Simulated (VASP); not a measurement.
# CaMg3O4 (P1) in VASP: notebook

CaMg3O4 is run at these levels: PBEsol; tasks: single point.

Everything below comes from runs of VASP 6.6.1. Logs are shortened: lines on timing, memory, paths and dates and some standing lists are left out, and cuts for length are marked.

## 1. The cell of the first run

The typed cell holds 16 atoms: a = 6.491 Å, b = 6.491 Å, c = 6.491 Å, α = 60.00°, β = 60.00°, γ = 60.00°.

## 2. Single point, PBEsol

INCAR reads:

```
PREC = Accurate
ENCUT = 520
EDIFF = 1E-7
ISMEAR = -1
SIGMA = 0.2241
LREAL = Auto
LASPH = T
NELM = 100
ALGO = Normal
ISIF = 2
LWAVE = F
LCHARG = T
GGA = PS
LELF = T
LVHAR = T
NBANDS = 54
```

KPOINTS reads:

```
Automatic mesh
0
Gamma
  2 2 2
  0.5 0.5 0.5
```

POSCAR reads:

```
CaMg3O4
1.0
   -4.5895370273      4.5895370273      0.0000000000
    0.0000000000      4.5895370273     -4.5895370273
   -4.5895370273      0.0000000000     -4.5895370273
Ca Mg O
2 6 8
Direct
    0.4800807765      0.5291676449      0.4594294561
   -0.0200948373      0.0281148184     -0.0072111849
    0.0133249824      0.5203549913     -0.0262526480
    0.5429255686      0.0199828435      0.5230562442
    0.4628942936      0.4889387506     -0.0367142697
   -0.0298701153      0.0028453850      0.5309489793
    0.4729492293     -0.0287438579      0.0527369097
    0.0162375855      0.4593920885      0.4766358757
    0.2647115587      0.7894740752      0.2061182848
    0.7429349583      0.2662563768      0.7368731268
    0.7362977965      0.7528131878      0.8134981759
    0.2906455470      0.2553374105      0.2324575428
    0.7749812190      0.2721167718      0.2401549423
    0.2299254791      0.7241818685      0.7444680105
    0.7400571081      0.7753164380      0.3207202581
    0.2887351147      0.2694266312      0.6857692794
```

Potentials or basis: VASP PAW PBE potentials, release 64 (Ca_sv, Mg, O).

Launch:

```sh
$ cat potpaw_PBE.64/Ca_sv/POTCAR potpaw_PBE.64/Mg/POTCAR potpaw_PBE.64/O/POTCAR > POTCAR
$ mpirun -np 1 vasp_std > vasp.out
```

OUTCAR:

```text
PREC = Accurate
   ENCUT = 520
   EDIFF = 1E-7
   ISMEAR = -1
   LREAL = Auto
   LASPH = T
   NELM = 100
   ISIF = 2
   GGA = PS

 ion  position               nearest neighbor table
   1  0.480  0.529  0.459-  16 2.08   9 2.16  13 2.22  14 2.22  15 2.44  10 2.48   7 2.76   4 2.95
                             5 3.10   3 3.19   8 3.20   6 3.22   3 3.32   6 3.32   8 3.33
   2  0.980  0.028  0.993-  10 2.26  13 2.27   9 2.30  15 2.32  16 2.54  14 2.55   8 3.10   6 3.12
                             4 3.18   5 3.21   7 3.23   3 3.25   3 3.25   7 3.30   5 3.35   6 3.38
   3  0.013  0.520  0.974-  14 1.93  11 2.04  13 2.24  12 2.46  16 2.48  15 2.78   5 2.79   6 3.01
                             8 3.09   1 3.19   2 3.25   7 3.25   2 3.25   7 3.31   1 3.32   8 3.43
   4  0.543  0.020  0.523-  16 1.94  15 2.06  13 2.24  11 2.25  12 2.51   6 2.74   1 2.95   7 3.10
                             2 3.18   8 3.21   5 3.28   2 3.39   8 3.43   5 3.46   7 3.48
   5  0.463  0.489  0.963-  12 1.92  14 2.07  10 2.09   9 2.55  11 2.58  13 2.75   3 2.79   7 3.08
                             1 3.10   8 3.13   2 3.21   4 3.28   2 3.35   8 3.39   4 3.46   7 3.49
   6  0.970  0.003  0.531-  10 2.16  14 2.19  11 2.24  13 2.26   9 2.50  12 2.64   4 2.74   8 2.95
                             3 3.01   2 3.12   7 3.19   1 3.22   7 3.31   1 3.32   2 3.38   3 3.50
   7  0.473  0.971  0.053-   9 1.81  11 2.11  12 2.18  15 2.50  16 2.60  10 2.60   1 2.76   5 3.08
                             4 3.10   6 3.19   2 3.23   3 3.25   2 3.30   3 3.31   6 3.31   4 3.48
   8  0.016  0.459  0.477-  12 2.09  15 2.12  10 2.16  16 2.24   9 2.67   6 2.95   3 3.09   2 3.10
                             5 3.13   1 3.20   4 3.21   1 3.33   5 3.39   4 3.43   3 3.43   6 3.57
   9  0.265  0.789  0.206-   7 1.81   1 2.16   2 2.30   6 2.50   5 2.55   8 2.67
  10  0.743  0.266  0.737-   5 2.09   6 2.16   8 2.16   2 2.26   1 2.48   7 2.60
  11  0.736  0.753  0.813-   3 2.04   7 2.11   6 2.24   4 2.25   5 2.58
  12  0.291  0.255  0.232-   5 1.92   8 2.09   7 2.18   3 2.46   4 2.51   6 2.64
  13  0.775  0.272  0.240-   1 2.22   3 2.24   4 2.24   6 2.26   2 2.27   5 2.75
  14  0.230  0.724  0.744-   3 1.93   5 2.07   6 2.19   1 2.22   2 2.55
  15  0.740  0.775  0.321-   4 2.06   8 2.12   2 2.32   1 2.44   7 2.50   3 2.78
  16  0.289  0.269  0.686-   4 1.94   1 2.08   8 2.24   3 2.48   2 2.54   7 2.60

  LATTYP: Found a face centered cubic cell.
 ALAT       =     9.1790740546

  Lattice vectors:

 A1 = (  -4.5895370273,   4.5895370273,   0.0000000000)
 A2 = (   0.0000000000,   4.5895370273,  -4.5895370273)
 A3 = (  -4.5895370273,   0.0000000000,  -4.5895370273)

Analysis of symmetry for initial positions (statically):
=====================================================================
 Subroutine PRICEL returns:
 Original cell was already a primitive cell.

 Routine SETGRP: Setting up the symmetry group for a
 face centered cubic supercell.

 Subroutine GETGRP returns: Found  1 space group operations
 (whereof  1 operations were pure point group operations)
 out of a pool of 48 trial point group operations.

The static configuration has the point symmetry C_1 .

Analysis of symmetry for dynamics (positions and initial velocities):
=====================================================================
 Subroutine PRICEL returns:
 Original cell was already a primitive cell.

 Routine SETGRP: Setting up the symmetry group for a
 face centered cubic supercell.

 Subroutine GETGRP returns: Found  1 space group operations
 (whereof  1 operations were pure point group operations)
 out of a pool of 48 trial point group operations.

The dynamic configuration has the point symmetry C_1 .

 Subroutine INISYM returns: Found  1 space group operations
 (whereof  1 operations are pure point group operations),
 and found     1 'primitive' translations

----------------------------------------------------------------------------------------

                                     Primitive cell

  volume of cell :     193.3466

  direct lattice vectors                    reciprocal lattice vectors
    -4.589537027  4.589537027  0.000000000    -0.108943451  0.108943451  0.108943451
     0.000000000  4.589537027 -4.589537027     0.108943451  0.108943451 -0.108943451
    -4.589537027  0.000000000 -4.589537027    -0.108943451 -0.108943451 -0.108943451

  length of vectors
     6.490585509  6.490585509  6.490585509     0.188695591  0.188695591  0.188695591

  position of ions in fractional coordinates (direct lattice)
     0.480080777  0.529167645  0.459429456
     0.979905163  0.028114818  0.992788815
[... 39 lines left out ...]
 Grid dimensions read from file:
 generate k-points for:    2    2    2

 Generating k-lattice:

  Cartesian coordinates                     Fractional coordinates (reciprocal lattice)
    -0.054471725  0.054471725  0.054471725     0.500000000  0.000000000  0.000000000
     0.054471725  0.054471725 -0.054471725     0.000000000  0.500000000  0.000000000
    -0.054471725 -0.054471725 -0.054471725     0.000000000  0.000000000  0.500000000

  Length of vectors
     0.094347796  0.094347796  0.094347796

  Shift w.r.t. Gamma in fractional coordinates (k-lattice)
     0.500000000  0.500000000  0.500000000

 Subroutine IBZKPT returns following result:
 ===========================================

 Found     16 irreducible k-points:

 Following reciprocal coordinates:
            Coordinates               Weight
  0.250000  0.250000  0.250000      2.000000
  0.250000  0.000000  0.000000      2.000000
  0.000000  0.000000 -0.250000      2.000000
  0.000000  0.250000  0.000000      2.000000
 -0.250000  0.250000  0.250000      2.000000
  0.250000 -0.250000  0.250000      2.000000
[... 8 lines left out ...]
  0.000000  0.250000  0.500000      2.000000
  0.500000  0.250000  0.000000      2.000000
   k-points           NKPTS =     16   k-points in BZ     NKDIM =     16   number of bands    NBANDS=     54
   number of dos      NEDOS =    301   number of ions     NIONS =     16
   total plane-waves  NPLWV = 110592
   dimension x,y,z NGX =    48 NGY =   48 NGZ =   48
   dimension x,y,z NGXF=    96 NGYF=   96 NGZF=   96
   ions per type =               2   6   8
   NGX,Y,Z   is equivalent  to a cutoff of  12.29, 12.29, 12.29 a.u.
   NGXF,Y,Z  is equivalent  to a cutoff of  24.59, 24.59, 24.59 a.u.
 SYSTEM =  unknown system
   PREC   = accura    normal or accurate (medium, high low for compatibility)
   ISTART =      0    job   : 0-new  1-cont  2-samecut
   ICHARG =      2    charge: 1-file 2-atom 10-const
   ISPIN  =      1    spin polarized calculation?
   LNONCOLLINEAR =      F non collinear calculations
   LSORBIT =      F    spin-orbit coupling
   LASPH  =      T    aspherical Exc in radial PAW
   ENCUT  =  520.0 eV  38.22 Ry    6.18 a.u.  12.07 12.07 12.07*2*pi/ulx,y,z
   NELM   =    100;   NELMIN=  2; NELMDL= -5     # of ELM steps
   EDIFF  = 0.1E-06   stopping-criterion for ELM
   LREAL  =      T    real-space projection
   EDIFFG = 0.1E-05   stopping-criterion for IOM
   NSW    =      0    number of steps for IOM
   IBRION =     -1    ionic relax: 0-MD 1-quasi-New 2-CG
   NFREE  =      0    steps in history (QN), initial steepest desc. (CG)
   ISIF   =      2    stress and relaxation
   ISYM   =      2    0-nonsym 1-usesym 2-fastsym
   POTIM  = 0.5000    time-step for ionic-motion
   TEBEG  =    0.0;   TEEND  =   0.0 temperature during run
   PSTRESS=    0.0 pullay stress
   NELECT =      80.0000    total number of electrons
   NUPDOWN=      -1.0000    fix difference up-down
   EMIN   =  10.00;   EMAX   =-10.00  energy-range for DOS
   EFERMI =   0.00;   METHOD = LEGACY
   ISMEAR =    -1;   SIGMA  =   0.22  broadening in eV -4-tet -1-fermi 0-gaus
   EFERMI_NEDOS =   21; number of points for ismear=-14 and -15
   IALGO  =     38    algorithm
   IMIX   =      4    mixing-type and parameters
     AMIX     =   0.40;   BMIX     =  1.00
     AMIX_MAG =   1.60;   BMIX_MAG =  1.00
  volume/ion in A,a.u.               =      12.08        81.55
  Fermi-wavevector in a.u.,A,eV,Ry     =   1.219905  2.305286 20.247752  1.488168
  Thomas-Fermi vector in A             =   2.355141
   LORBIT       =      0    0 simple, 1 ext, 2 COOP (PROOUT), +10 PAW based schemes
   GGA     = PS    functional components
   LHFCALC =     F    Hartree Fock is set to
   AEXX    =    0.0000 exact exchange contribution
   IVDW    =     0    specifies the selected vdW correction
   LEPSILON=     F    determine dielectric tensor
   LRPA    =     F    only Hartree local field effects (RPA)
 non-spin polarized calculation
  energy-cutoff  :      520.00
  volume of cell :      193.35
 maximum number of plane-waves:      5212
   NGX = 25   NGY = 25   NGZ = 25

 number of electron      80.0000002 magnetization

 Free energy of the ion-electron system (eV)
  ---------------------------------------------------
  ext. energy  EPLUGINS =         0.00000000
  ---------------------------------------------------
  free energy    TOTEN  =       -96.10201683 eV

  energy without entropy =      -96.09996123  energy(sigma->0) =      -96.10098903

 E-fermi :   3.8378     XC(G=0): -10.4027

 val. band max:        1.8443530181   @ k =   0.0000   0.2500   0.0000
 cond. band min:       5.3818448183   @ k =   0.2500   0.0000   0.0000
 fundamental gap:      3.5374918002
 Fermi energy:         3.8377893462

 k-point     1 :       0.2500    0.2500    0.2500
  band No.  band energies     occupation
      1     -35.0082      2.00000
      2     -34.2043      2.00000
      3     -16.5760      2.00000
      4     -16.4933      2.00000
      5     -16.4413      2.00000
      6     -16.1178      2.00000
[... 869 lines left out ...]
     51       9.9573      0.00000
     52      10.3020      0.00000
 [bands above 52 left out]

------------------------ aborting loop because EDIFF is reached ----------------------------------------

  FORCE on cell =-STRESS in cart. coord.  units (eV):
  Direction    XX          YY          ZZ          XY          YZ          ZX
  --------------------------------------------------------------------------------------
  -------------------------------------------------------------------------------------
  Total       -9.9951853     -0.4580708     -9.8214559     -0.6886561     -0.7700627     -0.3066603
  in kB      -82.8256407     -3.7958280    -81.3860225     -5.7065856     -6.3811659     -2.5411570
  external PRESSURE =     -56.0024971 kB  Pullay stress =       0.0000000 kB

 VOLUME and BASIS-vectors are now :
 -----------------------------------------------------------------------------
  energy-cutoff  :      520.00
  volume of cell :      193.35
      direct lattice vectors                 reciprocal lattice vectors
    -4.589537027  4.589537027  0.000000000    -0.108943451  0.108943451  0.108943451
     0.000000000  4.589537027 -4.589537027     0.108943451  0.108943451 -0.108943451
    -4.589537027  0.000000000 -4.589537027    -0.108943451 -0.108943451 -0.108943451

 POSITION                                       TOTAL-FORCE (eV/Angst)
 -----------------------------------------------------------------------------------
     -4.31192      4.63198     -4.53720        -1.374432      1.442671     -0.089536
     -9.05375      4.62635     -4.68548        -0.936837     -0.058010      0.018219
     -4.53021      2.44934     -6.85724         0.568546     -1.758359      0.382907
     -4.89236      2.58349     -2.49230         0.413280     -0.438008      1.426120
     -6.54551      4.36847     -6.66504        -0.553039      1.936213     -0.221009
     -6.88926      4.46551     -2.44987        -0.112099      0.063352      0.371967
[... 8 lines left out ...]
     -4.86848      6.95486     -5.03030         0.284934      0.062152      0.931740
     -4.47252      2.56170     -4.38391         0.371114     -2.769839     -0.882432
 -----------------------------------------------------------------------------------
    total drift:                                0.001622     -0.002289     -0.005675

  FREE ENERGIE OF THE ION-ELECTRON SYSTEM (eV)
  ---------------------------------------------------
  free  energy   TOTEN  =       -96.1020168333 eV

  energy  without entropy=      -96.0999612289  energy(sigma->0) =      -96.10098903
```

It took 2.7 min on 1 thread of Intel Xeon 6975P-C (Granite Rapids), shared host; peak memory 0.38 GiB.

What came out:

```yaml
Free_energy: -96.1020 eV
Pressure: -5.6 GPa
Largest_force: 2.931 eV/Å
Band_gap_on_the_k_mesh: 3.54 eV
```

Forces on the atoms (eV/Å):
```
Ca  -1.374  1.443 -0.090
Ca  -0.937 -0.058  0.018
Mg   0.569 -1.758  0.383
Mg   0.413 -0.438  1.426
Mg  -0.553  1.936 -0.221
Mg  -0.112  0.063  0.372
Mg   0.147  2.889  0.044
Mg   0.183  0.345 -0.809
O    0.726 -2.350 -0.340
O   -0.336  0.434  0.423
O    1.038  0.986  0.099
O    0.887 -1.159 -0.238
O   -1.061 -0.138  0.551
O   -0.245  0.514 -1.668
O    0.285  0.062  0.932
O    0.371 -2.770 -0.882
```

Stress tensor (GPa, compression positive):
```
-8.28 -0.57 -0.25
-0.57 -0.38 -0.64
-0.25 -0.64 -8.14
```

Caveat: the k points lie up to 0.59 Å⁻¹ apart; the atoms stand as in a frame of molecular dynamics; the PAW data sets were made with another functional, which shifts forces and pressure a little; a shifted mesh leaves out Γ, where band edges can lie.

## 3. Single point, PBEsol

INCAR reads:

```
SYSTEM = CaMg3O4
ALGO = Normal
EDIFF = 1E-6
ENCUT = 520
GGA = PS
ISIF = 2
ISMEAR = -1
LASPH = .True.
LCHARG = .False.
LREAL = Auto
LWAVE = .False.
NBANDS = 54
NELM = 100
PREC = Accurate
SIGMA = 0.2241
```

KPOINTS is that of step 2.

POSCAR reads:

```
CaMg3O4
1.0
   -4.5895370273      4.5895370273      0.0000000000
    0.0000000000      4.5895370273     -4.5895370273
   -4.5895370273      0.0000000000     -4.5895370273
Ca Mg O
2 6 8
Direct
    0.4589339812      0.5853563190      0.4451831389
   -0.0393037465      0.0288702323      0.0314502311
   -0.0240914278      0.4788730294     -0.0218933848
    0.5765667614      0.0358743156      0.5161164374
    0.4424447363      0.5114092088     -0.0779859707
   -0.0196252911      0.0193751569      0.5415862178
    0.4925835627      0.0278053100      0.0220108258
    0.0311439910      0.5124367634      0.4172951408
    0.1833881054      0.7889579011      0.2444040637
    0.7340812330      0.2959115466      0.7293018838
    0.7580740670      0.8170083339      0.7911591035
    0.2911166185      0.2782846053      0.2061649126
    0.8096667437      0.2427625038      0.2785216662
    0.1963091254      0.7248957749      0.7681088482
    0.7171759331      0.7803485360      0.3053836349
    0.2360691271      0.2616231208      0.7208180216
```

Potentials or basis: VASP PAW PBE potentials, release 64 (Ca_sv, Mg, O).

Launch:

```sh
$ cat potpaw_PBE.64/Ca_sv/POTCAR potpaw_PBE.64/Mg/POTCAR potpaw_PBE.64/O/POTCAR > POTCAR
$ mpirun -np 1 vasp_std > vasp.out
```

Run time: 3 min. Hardware: 1 thread of Intel Xeon 6975P-C (Granite Rapids), shared host; peak memory 0.38 GiB.

The run converged. Its results:

- Free energy: -95.3079 eV
- Pressure: -1.7 GPa
- Largest force: 3.199 eV/Å
- Band gap on the k mesh: 3.28 eV (least direct gap 3.28 eV)

Forces on the atoms (eV/Å):
```
Ca  -1.420 -1.281  1.026
Ca   2.405  0.597  2.023
Mg   0.342  1.905 -0.027
Mg   0.618 -1.317 -0.215
Mg  -0.870  1.360 -0.576
Mg  -0.509  0.452 -0.219
Mg   0.392  0.438  0.692
Mg  -0.633 -0.897 -0.509
O   -3.028  0.599  0.484
O   -0.380 -0.004 -0.037
O    1.562 -1.997 -0.040
O   -0.011 -1.472 -0.357
O    0.937 -0.335 -0.981
O    0.461  0.773 -0.577
O    0.352  0.674 -0.596
O   -0.220  0.505 -0.090
```

Stress tensor (GPa, compression positive):
```
 0.42 -0.84 -0.10
-0.84 -0.11 -1.59
-0.10 -1.59 -5.46
```

Levels at points of the mesh, in eV from the valence-band top:
```tsv
k point	band 38	band 39	band 40	band 41	band 42	band 43
(0.25, 0.25, 0.25)	-0.48	-0.26	-0.16	3.33	5.51	5.91
```

Caveat: the k points lie up to 0.59 Å⁻¹ apart; the atoms stand as in a frame of molecular dynamics; the PAW data sets were made with another functional, which shifts forces and pressure a little; a shifted mesh leaves out Γ, where band edges can lie. A k mesh can miss the band edges.

## 4. Single point, PBEsol

INCAR reads:

```
ALGO = Normal
EDIFF = 1E-6
ENCUT = 520
GGA = PS
ISIF = 2
ISMEAR = -1
LASPH = True
LCHARG = False
LREAL = Auto
LWAVE = False
NBANDS = 54
NELM = 100
PREC = Accurate
SIGMA = 0.2241
```

KPOINTS is that of step 3.

POSCAR reads:

```
CaMg3O4
1.0
   -4.5895370273      4.5895370273      0.0000000000
    0.0000000000      4.5895370273     -4.5895370273
   -4.5895370273      0.0000000000     -4.5895370273
Ca Mg O
2 6 8
Direct
    0.4484902263      0.6082893511      0.4542093217
   -0.0176610406     -0.0093268667      0.0050904917
   -0.0329061513      0.4756765197     -0.0306745537
    0.5578969044      0.0174029536      0.5358532866
    0.4087303335      0.5392003562     -0.0025728085
   -0.0413513387      0.0778702727      0.5619683390
    0.4642033581      0.1039395689     -0.0340244559
    0.0094494281      0.5451296035      0.4403822189
    0.2360548555      0.7491323154      0.2370303352
    0.7077963378      0.4021842484      0.7207810898
    0.6688382688      0.7778553651      0.8882874189
    0.2161964255      0.2807641582      0.2786144860
    0.7815454977      0.2386425893      0.2891629356
    0.1721963447      0.7644641451      0.7668641693
    0.6190721380      0.8900430426      0.2752755872
    0.2744760512      0.3018918884      0.7012875113
```

Launch:

```sh
$ cat potpaw_PBE.64/Ca_sv/POTCAR potpaw_PBE.64/Mg/POTCAR potpaw_PBE.64/O/POTCAR > POTCAR
$ mpirun -np 1 vasp_std > vasp.out
```

Run time: 2.8 min. Hardware: 1 thread of Intel Xeon 6975P-C (Granite Rapids), shared host; peak memory 0.38 GiB.

The run converged. Its results:

| Property | Result |
| --- | --- |
| Free energy | -93.8935 eV |
| Pressure | -3.7 GPa |
| Largest force | 3.324 eV/Å |
| Band gap on the k mesh | 2.70 eV (least direct gap 2.73 eV) |

Forces on the atoms (eV/Å):
```
Ca  -2.018  0.564  1.034
Ca   0.167  0.317 -2.621
Mg   0.133  0.389 -1.022
Mg   1.326  0.100 -0.033
Mg  -0.865  1.170 -0.184
Mg   1.554  1.085  1.387
Mg  -1.423 -1.409 -0.452
Mg  -0.890 -1.292 -0.331
O    2.967 -1.462  0.320
O   -1.407 -1.118  1.284
O    1.897  1.478  1.257
O    1.735  0.541  0.216
O   -0.410  0.043 -0.048
O   -0.378 -0.221 -0.591
O   -1.542  2.006  0.382
O   -0.847 -2.190 -0.599
```

Stress tensor (GPa, compression positive):
```
-5.12 -3.47 -0.47
-3.47 -5.58 -1.89
-0.47 -1.89 -0.41
```

Levels at points of the mesh, in eV from the valence-band top:
| k point | band 38 | band 39 | band 40 | band 41 | band 42 | band 43 |
| --- | --- | --- | --- | --- | --- | --- |
| (0.25, 0.25, 0.25) | -0.56 | -0.44 | -0.02 | 2.70 | 4.70 | 4.86 |

Caveat: the k points lie up to 0.59 Å⁻¹ apart; the atoms stand as in a frame of molecular dynamics; the PAW data sets were made with another functional, which shifts forces and pressure a little; a shifted mesh leaves out Γ, where band edges can lie.

## 5. Summary

| cell | gap on the mesh (eV) | pressure (GPa) | largest force (eV/Å) |
| --- | --- | --- | --- |
| as given, atomic positions A | 3.54 | -5.6 | 2.93 |
| as given, atomic positions B | 3.28 | -1.7 | 3.20 |
| as given, atomic positions C | 2.70 | -3.7 | 3.32 |

Alike in all rows: task single point; level PBEsol; potentials or basis VASP PAW PBE potentials, release 64 (Ca_sv, Mg, O); no spin polarisation; k mesh 2 × 2 × 2, shifted; cutoff (eV) 520; smearing fermi-dirac 0.2241 eV.

Caveats: all runs use coarse meshes; the atoms stand as in a frame of molecular dynamics; the PAW data sets were made with another functional, which shifts forces and pressure a little; a shifted mesh leaves out Γ, where band edges can lie.

Absolute energies hang on the potentials; compare differences alone.
